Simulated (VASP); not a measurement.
# TiCd (P4/nmm) in VASP: notebook

The runs below take TiCd through electric field gradients, with PBEsol.

Program: VASP 6.6.1. These are calculated values, not measurements. Logs are shortened: lines on timing, memory, paths and dates and some standing lists are left out, and cuts for length are marked.

### Step 1. The cell of the first run

Symmetry: P4/nmm, No. 129, tetragonal system. Conventional cell: a = 2.904 Å, b = 2.904 Å, c = 8.954 Å, α = 90.00°, β = 90.00°, γ = 90.00°. Within 3.7 Å of Ti (site symmetry 4mm) lie 8 Ti at 2.82 to 2.90 Å and 4 Cd at 3.12 Å. Within 3.8 Å of Cd (site symmetry 4mm) lie 8 Cd at 2.90 to 3.10 Å and 4 Ti at 3.12 Å.

### Step 2. Electric field gradients, PBEsol

Input file INCAR:

```
PREC     = Accurate       # precision mode
ENCUT    = 520            # plane-wave cutoff, eV
EDIFF    = 1E-8           # SCF threshold, eV
ISMEAR   = -1             # smearing method
SIGMA    = 0.08           # smearing width, eV
LREAL    = F              # projectors in reciprocal space
LASPH    = T              # aspherical terms in the spheres
NELM     = 60             # most SCF steps
ALGO     = Normal         # electronic algorithm
ISIF     = 2              # what is computed and relaxed
LWAVE    = F              # write WAVECAR
LCHARG   = F              # write CHGCAR
GGA      = PS             # functional
LEFG     = T            
NBANDS   = 32             # bands
```

Input file KPOINTS:

```
Automatic mesh
0
Gamma
  11 11 4
```

Input file POSCAR:

```
TiCd
1.0
    2.9040000000      0.0000000000      0.0000000000
    0.0000000000      2.9040000000      0.0000000000
    0.0000000000      0.0000000000      8.9540000000
Ti Cd
2 2
Direct
    0.0000000000      0.5000000000      0.6080000000
    0.5000000000      0.0000000000      0.3920000000
    0.0000000000      0.5000000000      0.1300000000
    0.5000000000      0.0000000000      0.8700000000
```

Potentials or basis: VASP PAW PBE potentials, release 64 (Ti_sv, Cd).

Started as:

```
$ cat potpaw_PBE.64/Ti_sv/POTCAR potpaw_PBE.64/Cd/POTCAR > POTCAR
$ mpirun -np 1 vasp_std > vasp.out
```

OUTCAR:

```text
PREC = Accurate
   ENCUT = 520
   EDIFF = 1E-8
   ISMEAR = -1
   LREAL = F
   LASPH = T
   NELM = 60
   ISIF = 2
   GGA = PS

 ion  position               nearest neighbor table
   1  0.000  0.500  0.608-   2 2.82   2 2.82   2 2.82   2 2.82   4 3.12   4 3.12   4 3.12   4 3.12

   2  0.500  0.000  0.392-   1 2.82   1 2.82   1 2.82   1 2.82   3 3.12   3 3.12   3 3.12   3 3.12

   3  0.000  0.500  0.130-   4 3.10   4 3.10   4 3.10   4 3.10   2 3.12   2 3.12   2 3.12   2 3.12

   4  0.500  0.000  0.870-   3 3.10   3 3.10   3 3.10   3 3.10   1 3.12   1 3.12   1 3.12   1 3.12

  LATTYP: Found a simple tetragonal cell.
 ALAT       =     2.9040000000
 C/A-ratio  =     3.0833333333

  Lattice vectors:

 A1 = (   2.9040000000,   0.0000000000,   0.0000000000)
 A2 = (   0.0000000000,   2.9040000000,   0.0000000000)
 A3 = (   0.0000000000,   0.0000000000,   8.9540000000)

Analysis of symmetry for initial positions (statically):
=====================================================================
 Subroutine PRICEL returns:
 Original cell was already a primitive cell.

 Routine SETGRP: Setting up the symmetry group for a
 simple tetragonal supercell.

 Subroutine GETGRP returns: Found 16 space group operations
 (whereof  8 operations were pure point group operations)
 out of a pool of 16 trial point group operations.

The static configuration has the point symmetry D_2d.
 The point group associated with its full space group is D_4h.

Analysis of symmetry for dynamics (positions and initial velocities):
=====================================================================
 Subroutine PRICEL returns:
 Original cell was already a primitive cell.

 Routine SETGRP: Setting up the symmetry group for a
 simple tetragonal supercell.

 Subroutine GETGRP returns: Found 16 space group operations
 (whereof  8 operations were pure point group operations)
 out of a pool of 16 trial point group operations.

The dynamic configuration has the point symmetry D_2d.
 The point group associated with its full space group is D_4h.

 Subroutine INISYM returns: Found 16 space group operations
 (whereof  8 operations are pure point group operations),
 and found     1 'primitive' translations

----------------------------------------------------------------------------------------

                                     Primitive cell

  volume of cell :      75.5110

  direct lattice vectors                    reciprocal lattice vectors
     2.904000000  0.000000000  0.000000000     0.344352617  0.000000000  0.000000000
     0.000000000  2.904000000  0.000000000     0.000000000  0.344352617  0.000000000
     0.000000000  0.000000000  8.954000000     0.000000000  0.000000000  0.111681930

  length of vectors
     2.904000000  2.904000000  8.954000000     0.344352617  0.344352617  0.111681930

  position of ions in fractional coordinates (direct lattice)
     0.000000000  0.500000000  0.608000000
     0.500000000  0.000000000  0.392000000
     0.000000000  0.500000000  0.130000000
     0.500000000  0.000000000  0.870000000

  ion indices of the primitive-cell ions
   primitive index   ion index
                 1           1
                 2           2
                 3           3
                 4           4

----------------------------------------------------------------------------------------

 KPOINTS: Automatic mesh

Automatic generation of k-mesh.
 Grid dimensions read from file:
 generate k-points for:   11   11    4

 Generating k-lattice:

  Cartesian coordinates                     Fractional coordinates (reciprocal lattice)
     0.031304783  0.000000000  0.000000000     0.090909091  0.000000000  0.000000000
     0.000000000  0.031304783  0.000000000     0.000000000  0.090909091  0.000000000
     0.000000000  0.000000000  0.027920482     0.000000000  0.000000000  0.250000000

  Length of vectors
     0.031304783  0.031304783  0.027920482

  Shift w.r.t. Gamma in fractional coordinates (k-lattice)
     0.000000000  0.000000000  0.000000000

 Subroutine IBZKPT returns following result:
 ===========================================

 Found     63 irreducible k-points:

 Following reciprocal coordinates:
            Coordinates               Weight
  0.000000  0.000000  0.000000      1.000000
  0.090909  0.000000  0.000000      4.000000
  0.181818  0.000000  0.000000      4.000000
  0.272727  0.000000  0.000000      4.000000
  0.363636  0.000000  0.000000      4.000000
  0.454545  0.000000  0.000000      4.000000
[... 16 lines left out ...]
  0.090909  0.000000  0.250000      8.000000
  0.181818  0.000000  0.250000      8.000000
 [... further k-points ...]
   k-points           NKPTS =     63   k-points in BZ     NKDIM =     63   number of bands    NBANDS=     32
   number of dos      NEDOS =    301   number of ions     NIONS =      4
   total plane-waves  NPLWV =  40320
   dimension x,y,z NGX =    24 NGY =   24 NGZ =   70
   dimension x,y,z NGXF=    48 NGYF=   48 NGZF=  140
   ions per type =               2   2
   NGX,Y,Z   is equivalent  to a cutoff of  13.74, 13.74, 13.00 a.u.
   NGXF,Y,Z  is equivalent  to a cutoff of  27.48, 27.48, 25.99 a.u.
 SYSTEM =  unknown system
   PREC   = accura    normal or accurate (medium, high low for compatibility)
   ISTART =      0    job   : 0-new  1-cont  2-samecut
   ICHARG =      2    charge: 1-file 2-atom 10-const
   ISPIN  =      1    spin polarized calculation?
   LNONCOLLINEAR =      F non collinear calculations
   LSORBIT =      F    spin-orbit coupling
   LASPH  =      T    aspherical Exc in radial PAW
   ENCUT  =  520.0 eV  38.22 Ry    6.18 a.u.   5.40  5.40 16.65*2*pi/ulx,y,z
   NELM   =     60;   NELMIN=  2; NELMDL= -5     # of ELM steps
   EDIFF  = 0.1E-07   stopping-criterion for ELM
   LREAL  =      F    real-space projection
   EDIFFG = 0.1E-06   stopping-criterion for IOM
   NSW    =      0    number of steps for IOM
   IBRION =     -1    ionic relax: 0-MD 1-quasi-New 2-CG
   NFREE  =      0    steps in history (QN), initial steepest desc. (CG)
   ISIF   =      2    stress and relaxation
   ISYM   =      2    0-nonsym 1-usesym 2-fastsym
   POTIM  = 0.5000    time-step for ionic-motion
   TEBEG  =    0.0;   TEEND  =   0.0 temperature during run
   PSTRESS=    0.0 pullay stress
   NELECT =      48.0000    total number of electrons
   NUPDOWN=      -1.0000    fix difference up-down
   EMIN   =  10.00;   EMAX   =-10.00  energy-range for DOS
   EFERMI =   0.00;   METHOD = LEGACY
   ISMEAR =    -1;   SIGMA  =   0.08  broadening in eV -4-tet -1-fermi 0-gaus
   EFERMI_NEDOS =   21; number of points for ismear=-14 and -15
   IALGO  =     38    algorithm
   IMIX   =      4    mixing-type and parameters
     AMIX     =   0.40;   BMIX     =  1.00
     AMIX_MAG =   1.60;   BMIX_MAG =  1.00
  volume/ion in A,a.u.               =      18.88       127.39
  Fermi-wavevector in a.u.,A,eV,Ry     =   1.407619  2.660014 26.958467  1.981391
  Thomas-Fermi vector in A             =   2.529860
   LORBIT       =      0    0 simple, 1 ext, 2 COOP (PROOUT), +10 PAW based schemes
   GGA     = PS    functional components
   LHFCALC =     F    Hartree Fock is set to
   AEXX    =    0.0000 exact exchange contribution
   IVDW    =     0    specifies the selected vdW correction
   LEPSILON=     F    determine dielectric tensor
   LRPA    =     F    only Hartree local field effects (RPA)
 non-spin polarized calculation
  energy-cutoff  :      520.00
  volume of cell :       75.51
 maximum number of plane-waves:      2073
 NGX is ok and might be reduce to    24
   NGX = 11   NGY = 11   NGZ = 33

 number of electron      48.0000002 magnetization

 Free energy of the ion-electron system (eV)
  ---------------------------------------------------
  ext. energy  EPLUGINS =         0.00000000
  ---------------------------------------------------
  free energy    TOTEN  =       -19.40971681 eV

  energy without entropy =      -19.35210883  energy(sigma->0) =      -19.38091282

 E-fermi :   5.3927     XC(G=0): -11.5804

 val. band max:        5.3903376660   @ k =   0.2727   0.1818   0.5000
 cond. band min:       5.4080089959   @ k =   0.4545   0.1818   0.0000
 fundamental gap:      0.0176713299
 Fermi energy:         5.3926663684

 k-point     1 :       0.0000    0.0000    0.0000
  band No.  band energies     occupation
      1     -51.3440      2.00000
      2     -51.2302      2.00000
      3     -27.8027      2.00000
      4     -27.5319      2.00000
      5     -27.5319      2.00000
      6     -27.4291      2.00000
[... 24 lines left out ...]
     31       8.1640      0.00000
     32       8.5140      0.00000

 k-point     2 :       0.0909    0.0000    0.0000
  band No.  band energies     occupation
      1     -51.3384      2.00000
      2     -51.2292      2.00000
      3     -27.7984      2.00000
      4     -27.5760      2.00000
      5     -27.5261      2.00000
      6     -27.4152      2.00000
[... 24 lines left out ...]
     31       8.4070      0.00000
     32       8.5274      0.00000
[... 733 lines left out ...]
     31       8.3159      0.00000
     32       8.4083      0.00000

 k-point    24 :       0.1818    0.0000    0.2500
  band No.  band energies     occupation
      1     -51.3229      2.00000
      2     -51.2269      2.00000
      3     -27.7923      2.00000
      4     -27.6686      2.00000
      5     -27.5097      2.00000
      6     -27.4572      2.00000
[... 24 lines left out ...]
     31       8.3996      0.00000
     32       8.5871      0.00000

 [... further k-points ...]

------------------------ aborting loop because EDIFF is reached ----------------------------------------

  FORCE on cell =-STRESS in cart. coord.  units (eV):
  Direction    XX          YY          ZZ          XY          YZ          ZX
  --------------------------------------------------------------------------------------
  -------------------------------------------------------------------------------------
  Total       -1.4846600     -1.4846600     -1.3060359      0.0000000      0.0000000      0.0000000
  in kB      -31.5012137    -31.5012137    -27.7112037      0.0000000      0.0000000      0.0000000
  external PRESSURE =     -30.2378770 kB  Pullay stress =       0.0000000 kB

 VOLUME and BASIS-vectors are now :
 -----------------------------------------------------------------------------
  energy-cutoff  :      520.00
  volume of cell :       75.51
      direct lattice vectors                 reciprocal lattice vectors
     2.904000000  0.000000000  0.000000000     0.344352617  0.000000000  0.000000000
     0.000000000  2.904000000  0.000000000     0.000000000  0.344352617  0.000000000
     0.000000000  0.000000000  8.954000000     0.000000000  0.000000000  0.111681930

 POSITION                                       TOTAL-FORCE (eV/Angst)
 -----------------------------------------------------------------------------------
      0.00000      1.45200      5.44403        -0.000000      0.000000      0.107632
      1.45200      0.00000      3.50997         0.000000      0.000000     -0.107632
      0.00000      1.45200      1.16402        -0.000000      0.000000      0.252590
      1.45200      0.00000      7.78998        -0.000000      0.000000     -0.252590
 -----------------------------------------------------------------------------------
    total drift:                                0.000000      0.000000      0.000000

  FREE ENERGIE OF THE ION-ELECTRON SYSTEM (eV)
  ---------------------------------------------------
  free  energy   TOTEN  =       -19.4097168087 eV

  energy  without entropy=      -19.3521088307  energy(sigma->0) =      -19.38091282

 Electric field gradients (V/A^2)
---------------------------------------------------------------------
 ion       V_xx      V_yy      V_zz      V_xy      V_xz      V_yz
---------------------------------------------------------------------
   1       0.730     0.730    -1.459     0.000     0.000    -0.000
   2       0.730     0.730    -1.459     0.000     0.000     0.000
   3      19.143    19.143   -38.286     0.000     0.000    -0.000
   4      19.143    19.143   -38.286     0.000    -0.000    -0.000
---------------------------------------------------------------------

 Electric field gradients after diagonalization (V/A^2)
 (convention: |V_zz| > |V_xx| > |V_yy|)
----------------------------------------------------------------------
 ion       V_xx      V_yy      V_zz     asymmetry (V_yy - V_xx)/ V_zz
----------------------------------------------------------------------
   1       0.730     0.730    -1.459       0.000
   2       0.730     0.730    -1.459       0.000
   3      19.143    19.143   -38.286       0.000
   4      19.143    19.143   -38.286       0.000
----------------------------------------------------------------------

           NMR quadrupolar parameters

 Cq : quadrupolar parameter    Cq=e*Q*V_zz/h
 eta: asymmetry parameters     (V_yy - V_xx)/ V_zz
 Q  : nuclear electric quadrupole moment in mb (millibarn)
----------------------------------------------------------------------
 ion       Cq(MHz)       eta       Q (mb)
----------------------------------------------------------------------
   1      -0.004       0.000       1.000
   2      -0.004       0.000       1.000
   3      -0.093       0.000       1.000
   4      -0.093       0.000       1.000
----------------------------------------------------------------------
```

It took 2.2 min on 1 thread of Intel Xeon Platinum 8259CL at 2.50GHz (Skylake/Cascade Lake), shared host; peak memory 0.27 GiB.

What came out:

```
Free energy                             : -19.4097 eV
Pressure                                : -3.0 GPa
Largest force                           : 0.253 eV/Å
Band gap on the k mesh                  : zero (bands 24 and 25 overlap by 0.56 eV)
Largest electric field gradient by atom : Ti -1.5; Cd -38.3 V/Å²
```

Forces in eV/Å, atoms in the order of the input:
```
Ti   0.000  0.000  0.108
Ti   0.000  0.000 -0.108
Cd   0.000  0.000  0.253
Cd   0.000  0.000 -0.253
```

Electric field gradients, principal values (V/Å²):
```tsv
atom	least	middle	greatest (by size)
1 Ti	0.730	0.730	-1.459
2 Ti	0.730	0.730	-1.459
3 Cd	19.143	19.143	-38.286
4 Cd	19.143	19.143	-38.286
```

Caveat: the cell stands under tension; without QUAD_EFG the Cq values of the log hold for a quadrupole moment of 1 mb, not for the nuclei; the PAW data sets were made with another functional, which shifts forces and pressure a little.

(Part 1 of 2 ends here.)
